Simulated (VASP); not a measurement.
# Ti3NbAl2 in VASP: a series of runs, part 2 of 2

VASP 6.6.1. Earlier steps stand in the parts before.

**3. Single point, PBEsol**

File INCAR:

```
SYSTEM = Ti3NbAl2
PREC = Accurate ; ENCUT = 520
EDIFF = 1E-6 ; ISMEAR = -1
SIGMA = 0.15 ; LREAL = .FALSE.
LASPH = .TRUE. ; NELM = 100
ALGO = Normal ; ISIF = 2
LWAVE = .FALSE. ; LCHARG = .TRUE.
GGA = PS ; LELF = .TRUE.
LVHAR = .TRUE. ; NBANDS = 36
```

File KPOINTS:

```
Automatic mesh
0
G
  7 7 5
  0 0 0
```

File POSCAR:

```
Ti3NbAl2
1.0
    4.5845400000      0.0000000000      0.0000000000
   -2.2922700000      3.9703300000      0.0000000000
    0.0000000000      0.0000000000      5.4675600000
Ti Al Nb
3 2 1
Direct
    0.3333333333      0.6666666667      0.7283000000
    0.6603699609      0.3207399217      0.2717000000
    0.0000000000      0.0000000000      0.0000000000
    0.3333333333      0.6666666667      0.2335100000
    0.6666666667      0.3333333333      0.7664900000
    0.0000000000      0.0000000000      0.5000000000
```

Potentials or basis: VASP PAW PBE potentials, release 64 (Ti_sv, Al, Nb_sv).

Run with:

```sh
$ cat potpaw_PBE.64/Ti_sv/POTCAR potpaw_PBE.64/Al/POTCAR potpaw_PBE.64/Nb_sv/POTCAR > POTCAR
$ mpirun -np 1 vasp_std > vasp.out
```

OUTCAR:

```text
SYSTEM = Ti3NbAl2
   PREC = Accurate
   ENCUT = 520
   EDIFF = 1E-6
   ISMEAR = -1
   LREAL = .FALSE.
   LASPH = .TRUE.
   NELM = 100
   ISIF = 2
   GGA = PS

 ion  position               nearest neighbor table
   1  0.333  0.667  0.728-   5 2.66   5 2.66   5 2.66   4 2.71   4 2.76   6 2.93   6 2.93   6 2.93

   2  0.660  0.321  0.272-   4 2.61   4 2.68   4 2.68   5 2.71   5 2.76   6 2.90   6 2.90   6 2.97

   3  0.000  0.000  0.000-   6 2.73   6 2.73   4 2.94   5 2.94   5 2.94   4 2.94   5 2.94   4 2.94

   4  0.333  0.667  0.234-   2 2.61   2 2.68   2 2.68   1 2.71   1 2.76   3 2.94   3 2.94   3 2.94
                             6 3.02   6 3.02   6 3.02
   5  0.667  0.333  0.766-   1 2.66   1 2.66   1 2.66   2 2.71   2 2.76   3 2.94   3 2.94   3 2.94
                             6 3.02   6 3.02   6 3.02
   6  0.000  0.000  0.500-   3 2.73   3 2.73   2 2.90   2 2.90   1 2.93   1 2.93   1 2.93   2 2.97
                             5 3.02   4 3.02   5 3.02   4 3.02   4 3.02   5 3.02

  LATTYP: Found a hexagonal cell.
 ALAT       =     4.5845400000
 C/A-ratio  =     1.1926082006

  Lattice vectors:

 A1 = (   4.5845400000,   0.0000000000,   0.0000000000)
 A2 = (  -2.2922700000,   3.9703300000,   0.0000000000)
 A3 = (   0.0000000000,   0.0000000000,   5.4675600000)

[... 187 lines left out ...]
 Fermi energy:         8.6455034110

 k-point     1 :       0.0000    0.0000    0.0000
  band No.  band energies     occupation
      1     -47.7099      2.00000
      2     -47.6773      2.00000
      3     -47.6530      2.00000
      4     -45.4833      2.00000
      5     -24.1461      2.00000
      6     -24.1382      2.00000
[... 925 lines left out ...]
     35      11.0985      0.00000
     36      11.3709      0.00000

 [... further k-points ...]

------------------------ aborting loop because EDIFF is reached ----------------------------------------

  FORCE on cell =-STRESS in cart. coord.  units (eV):
  Direction    XX          YY          ZZ          XY          YZ          ZX
  --------------------------------------------------------------------------------------
  -------------------------------------------------------------------------------------
  Total       -2.0956294     -1.4127459     -1.5652562      0.0000000      0.0241595      0.0000000
  in kB      -33.7372085    -22.7435733    -25.1988129      0.0000000      0.3889395      0.0000000
  external PRESSURE =     -27.2265316 kB  Pullay stress =       0.0000000 kB

 VOLUME and BASIS-vectors are now :
 -----------------------------------------------------------------------------
  energy-cutoff  :      520.00
  volume of cell :       99.52
      direct lattice vectors                 reciprocal lattice vectors
     4.584540000  0.000000000  0.000000000     0.218124392  0.125934116  0.000000000
    -2.292270000  3.970330000  0.000000000     0.000000000  0.251868233  0.000000000
     0.000000000  0.000000000  5.467560000     0.000000000  0.000000000  0.182896941

 POSITION                                       TOTAL-FORCE (eV/Angst)
 -----------------------------------------------------------------------------------
     -0.00000      2.64689      3.98202         0.000000     -0.021899     -0.063749
      2.29227      1.27344      1.48554        -0.000000      0.388255      0.065471
      0.00000      0.00000      0.00000         0.000000     -0.048926     -0.004197
     -0.00000      2.64689      1.27673         0.000000     -0.283302      0.015726
      2.29227      1.32344      4.19083         0.000000      0.001485     -0.017826
      0.00000      0.00000      2.73378         0.000000     -0.035614      0.004575
 -----------------------------------------------------------------------------------
    total drift:                               -0.000000     -0.000043      0.000031

  FREE ENERGIE OF THE ION-ELECTRON SYSTEM (eV)
  ---------------------------------------------------
  free  energy   TOTEN  =       -46.2686193399 eV

  energy  without entropy=      -45.8835886038  energy(sigma->0) =      -46.07610397
```

OSZICAR:

```text
N       E                     dE             d eps       ncg     rms          rms(c)
DAV:   1     0.706651059354E+03    0.70665E+03   -0.26703E+04  5184   0.169E+03
DAV:   2     0.375367005981E+02   -0.66911E+03   -0.65727E+03  5184   0.556E+02
DAV:   3    -0.439355648584E+02   -0.81472E+02   -0.78950E+02  9024   0.171E+02
DAV:   4    -0.520233922350E+02   -0.80878E+01   -0.79744E+01  7816   0.495E+01
DAV:   5    -0.525966339395E+02   -0.57324E+00   -0.57141E+00  8680   0.125E+01    0.194E+01
DAV:   6    -0.483002020263E+02    0.42964E+01   -0.65095E+01  6904   0.536E+01    0.950E+00
DAV:   7    -0.466490646789E+02    0.16511E+01   -0.25230E+01  7524   0.248E+01    0.510E+00
DAV:   8    -0.463425599685E+02    0.30650E+00   -0.40781E+00  7900   0.110E+01    0.336E+00
DAV:   9    -0.462784004816E+02    0.64159E-01   -0.10970E+00  7612   0.582E+00    0.235E+00
DAV:  10    -0.462726697542E+02    0.57307E-02   -0.34937E-01  7656   0.471E+00    0.908E-01
DAV:  11    -0.462730879895E+02   -0.41824E-03   -0.12036E-01  7740   0.281E+00    0.674E-01
DAV:  12    -0.462680166643E+02    0.50713E-02   -0.43708E-02  8028   0.170E+00    0.234E-01
DAV:  13    -0.462686863299E+02   -0.66967E-03   -0.63193E-03  7592   0.622E-01    0.897E-02
DAV:  14    -0.462686277614E+02    0.58568E-04   -0.12457E-03  8452   0.239E-01    0.394E-02
DAV:  15    -0.462686198355E+02    0.79259E-05   -0.10512E-04  7732   0.854E-02    0.126E-02
DAV:  16    -0.462686195362E+02    0.29931E-06   -0.19921E-05  7476   0.455E-02    0.356E-03
DAV:  17    -0.462686193399E+02    0.19635E-06   -0.17978E-06  4652   0.104E-02
   1 F= -.46268619E+02 E0= -.46076104E+02  d E =-.385031E+00
```

Wall time 9.3 min (1 thread of Intel Xeon 8259CL, shared host); peak memory 0.38 GiB.

Results:

```
Free energy            : -46.2686 eV
Pressure               : -2.7 GPa
Largest force          : 0.394 eV/Å
Band gap on the k mesh : zero (an odd number of electrons rules out a gap without spin polarisation)
```

Forces on the atoms (eV/Å):
```
Ti   0.000 -0.022 -0.064
Ti   0.000  0.388  0.065
Ti   0.000 -0.049 -0.004
Al   0.000 -0.283  0.016
Al   0.000  0.001 -0.018
Nb   0.000 -0.036  0.005
```

Caveat: the PAW data sets were made with another functional, which shifts forces and pressure a little.

**4. Single point, PBEsol**

File INCAR:

```
  ALGO = Normal
  EDIFF = 1E-7
  ENCUT = 520
  GGA = PS
  ISIF = 2
  ISMEAR = -1
  LASPH = T
  LCHARG = T
  LELF = T
  LREAL = F
  LVHAR = T
  LWAVE = F
  NBANDS = 36
  NELM = 80
  PREC = Accurate
  SIGMA = 0.15
```

File KPOINTS:

```
k-points
0
Gamma
  7 7 5
```

Edit POSCAR of step 3 so:

```diff
@@ -9,3 +9,3 @@
     0.3333333333      0.6666666667      0.7283000000
-    0.6603699609      0.3207399217      0.2717000000
+    0.6635183138      0.3270366275      0.2717000000
     0.0000000000      0.0000000000      0.0000000000
```

Run with:

```sh
$ cat potpaw_PBE.64/Ti_sv/POTCAR potpaw_PBE.64/Al/POTCAR potpaw_PBE.64/Nb_sv/POTCAR > POTCAR
$ mpirun -np 1 vasp_std > vasp.out
```

It took 10 min on 1 thread of Intel Xeon 8259CL, shared host; peak memory 0.38 GiB.

Results (log left out):

* Free energy: -46.2758 eV
* Pressure: -2.8 GPa
* Largest force: 0.201 eV/Å
* Band gap on the k mesh: zero (an odd number of electrons rules out a gap without spin polarisation)

Forces in eV/Å, atoms in the order of the input:
```
Ti   0.000 -0.011 -0.064
Ti   0.000  0.190  0.064
Ti   0.000 -0.025 -0.001
Al   0.000 -0.138  0.018
Al   0.000  0.001 -0.018
Nb   0.000 -0.018  0.001
```

Stress tensor (GPa, compression positive):
```
-3.14  0.00  0.00
 0.00 -2.60  0.02
 0.00  0.02 -2.53
```

Levels at points of the mesh, in eV from the Fermi level:
```csv
k point,band 24,band 25,band 26,band 27,band 28,band 29,band 30,band 31,band 32,band 33
"(0.00, 0.00, 0.00)",-1.33,-1.01,-1.01,-0.85,-0.83,1.41,1.46,1.55,1.90,2.27
```

Caveat: the PAW data sets were made with another functional, which shifts forces and pressure a little.

**5. Single point, PBEsol**

File INCAR:

```
SYSTEM = Ti3NbAl2
PREC = Accurate
ENCUT = 520
EDIFF = 1E-6
ISMEAR = -1
SIGMA = 0.15
LREAL = .FALSE.
LASPH = .TRUE.
NELM = 80
ALGO = Normal
ISIF = 2
LWAVE = .FALSE.
LCHARG = .FALSE.
GGA = PS
NBANDS = 36
```

File KPOINTS:

```
Automatic mesh
0
G
  7 7 5
  0 0 0
```

Edit POSCAR of step 4 so:

```diff
@@ -9,3 +9,3 @@
     0.3333333333      0.6666666667      0.7283000000
-    0.6635183138      0.3270366275      0.2717000000
+    0.6698150196      0.3396300391      0.2717000000
     0.0000000000      0.0000000000      0.0000000000
```

Run with:

```sh
$ cat potpaw_PBE.64/Ti_sv/POTCAR potpaw_PBE.64/Al/POTCAR potpaw_PBE.64/Nb_sv/POTCAR > POTCAR
$ mpirun -np 1 vasp_std > vasp.out
```

Wall time 8.4 min (1 thread of Intel Xeon 8259CL, shared host); peak memory 0.39 GiB.

Results (log left out):

* Free energy: -46.2759 eV
* Pressure: -2.8 GPa
* Largest force: 0.194 eV/Å
* Band gap on the k mesh: zero (an odd number of electrons rules out a gap without spin polarisation)

Forces in eV/Å, atoms in the order of the input:
```
Ti   0.000  0.011 -0.064
Ti   0.000 -0.183  0.064
Ti   0.000  0.025 -0.001
Al   0.000  0.130  0.018
Al   0.000 -0.001 -0.018
Nb   0.000  0.018  0.001
```

Stress tensor (GPa, compression positive):
```
-2.61  0.00  0.00
 0.00 -3.13 -0.02
 0.00 -0.02 -2.53
```

Levels at points of the mesh, in eV from the Fermi level:
```
           k point  band 24  band 25  band 26  band 27  band 28  band 29  band 30  band 31  band 32  band 33
(0.00, 0.00, 0.00)    -1.33    -1.01    -1.01    -0.85    -0.83     1.41     1.46     1.55     1.90     2.27
```

Caveat: the PAW data sets were made with another functional, which shifts forces and pressure a little.

**6. The runs side by side**

```csv
cell,gap on the mesh (eV),pressure (GPa),largest force (eV/Å)
"as given, atomic positions A",none,-2.8,0.06
"as given, atomic positions B",none,-2.7,0.39
"as given, atomic positions C",none,-2.8,0.20
"as given, atomic positions D",none,-2.8,0.19
```

Alike in all rows: task single point; level PBEsol; potentials or basis VASP PAW PBE potentials, release 64 (Ti_sv, Al, Nb_sv); no spin polarisation; k mesh 7 × 7 × 5; cutoff (eV) 520; smearing fermi-dirac 0.15 eV.

Caveats: the PAW data sets were made with another functional, which shifts forces and pressure a little.

Total energies depend on the potentials used, so only differences within one code and one set of settings carry meaning.
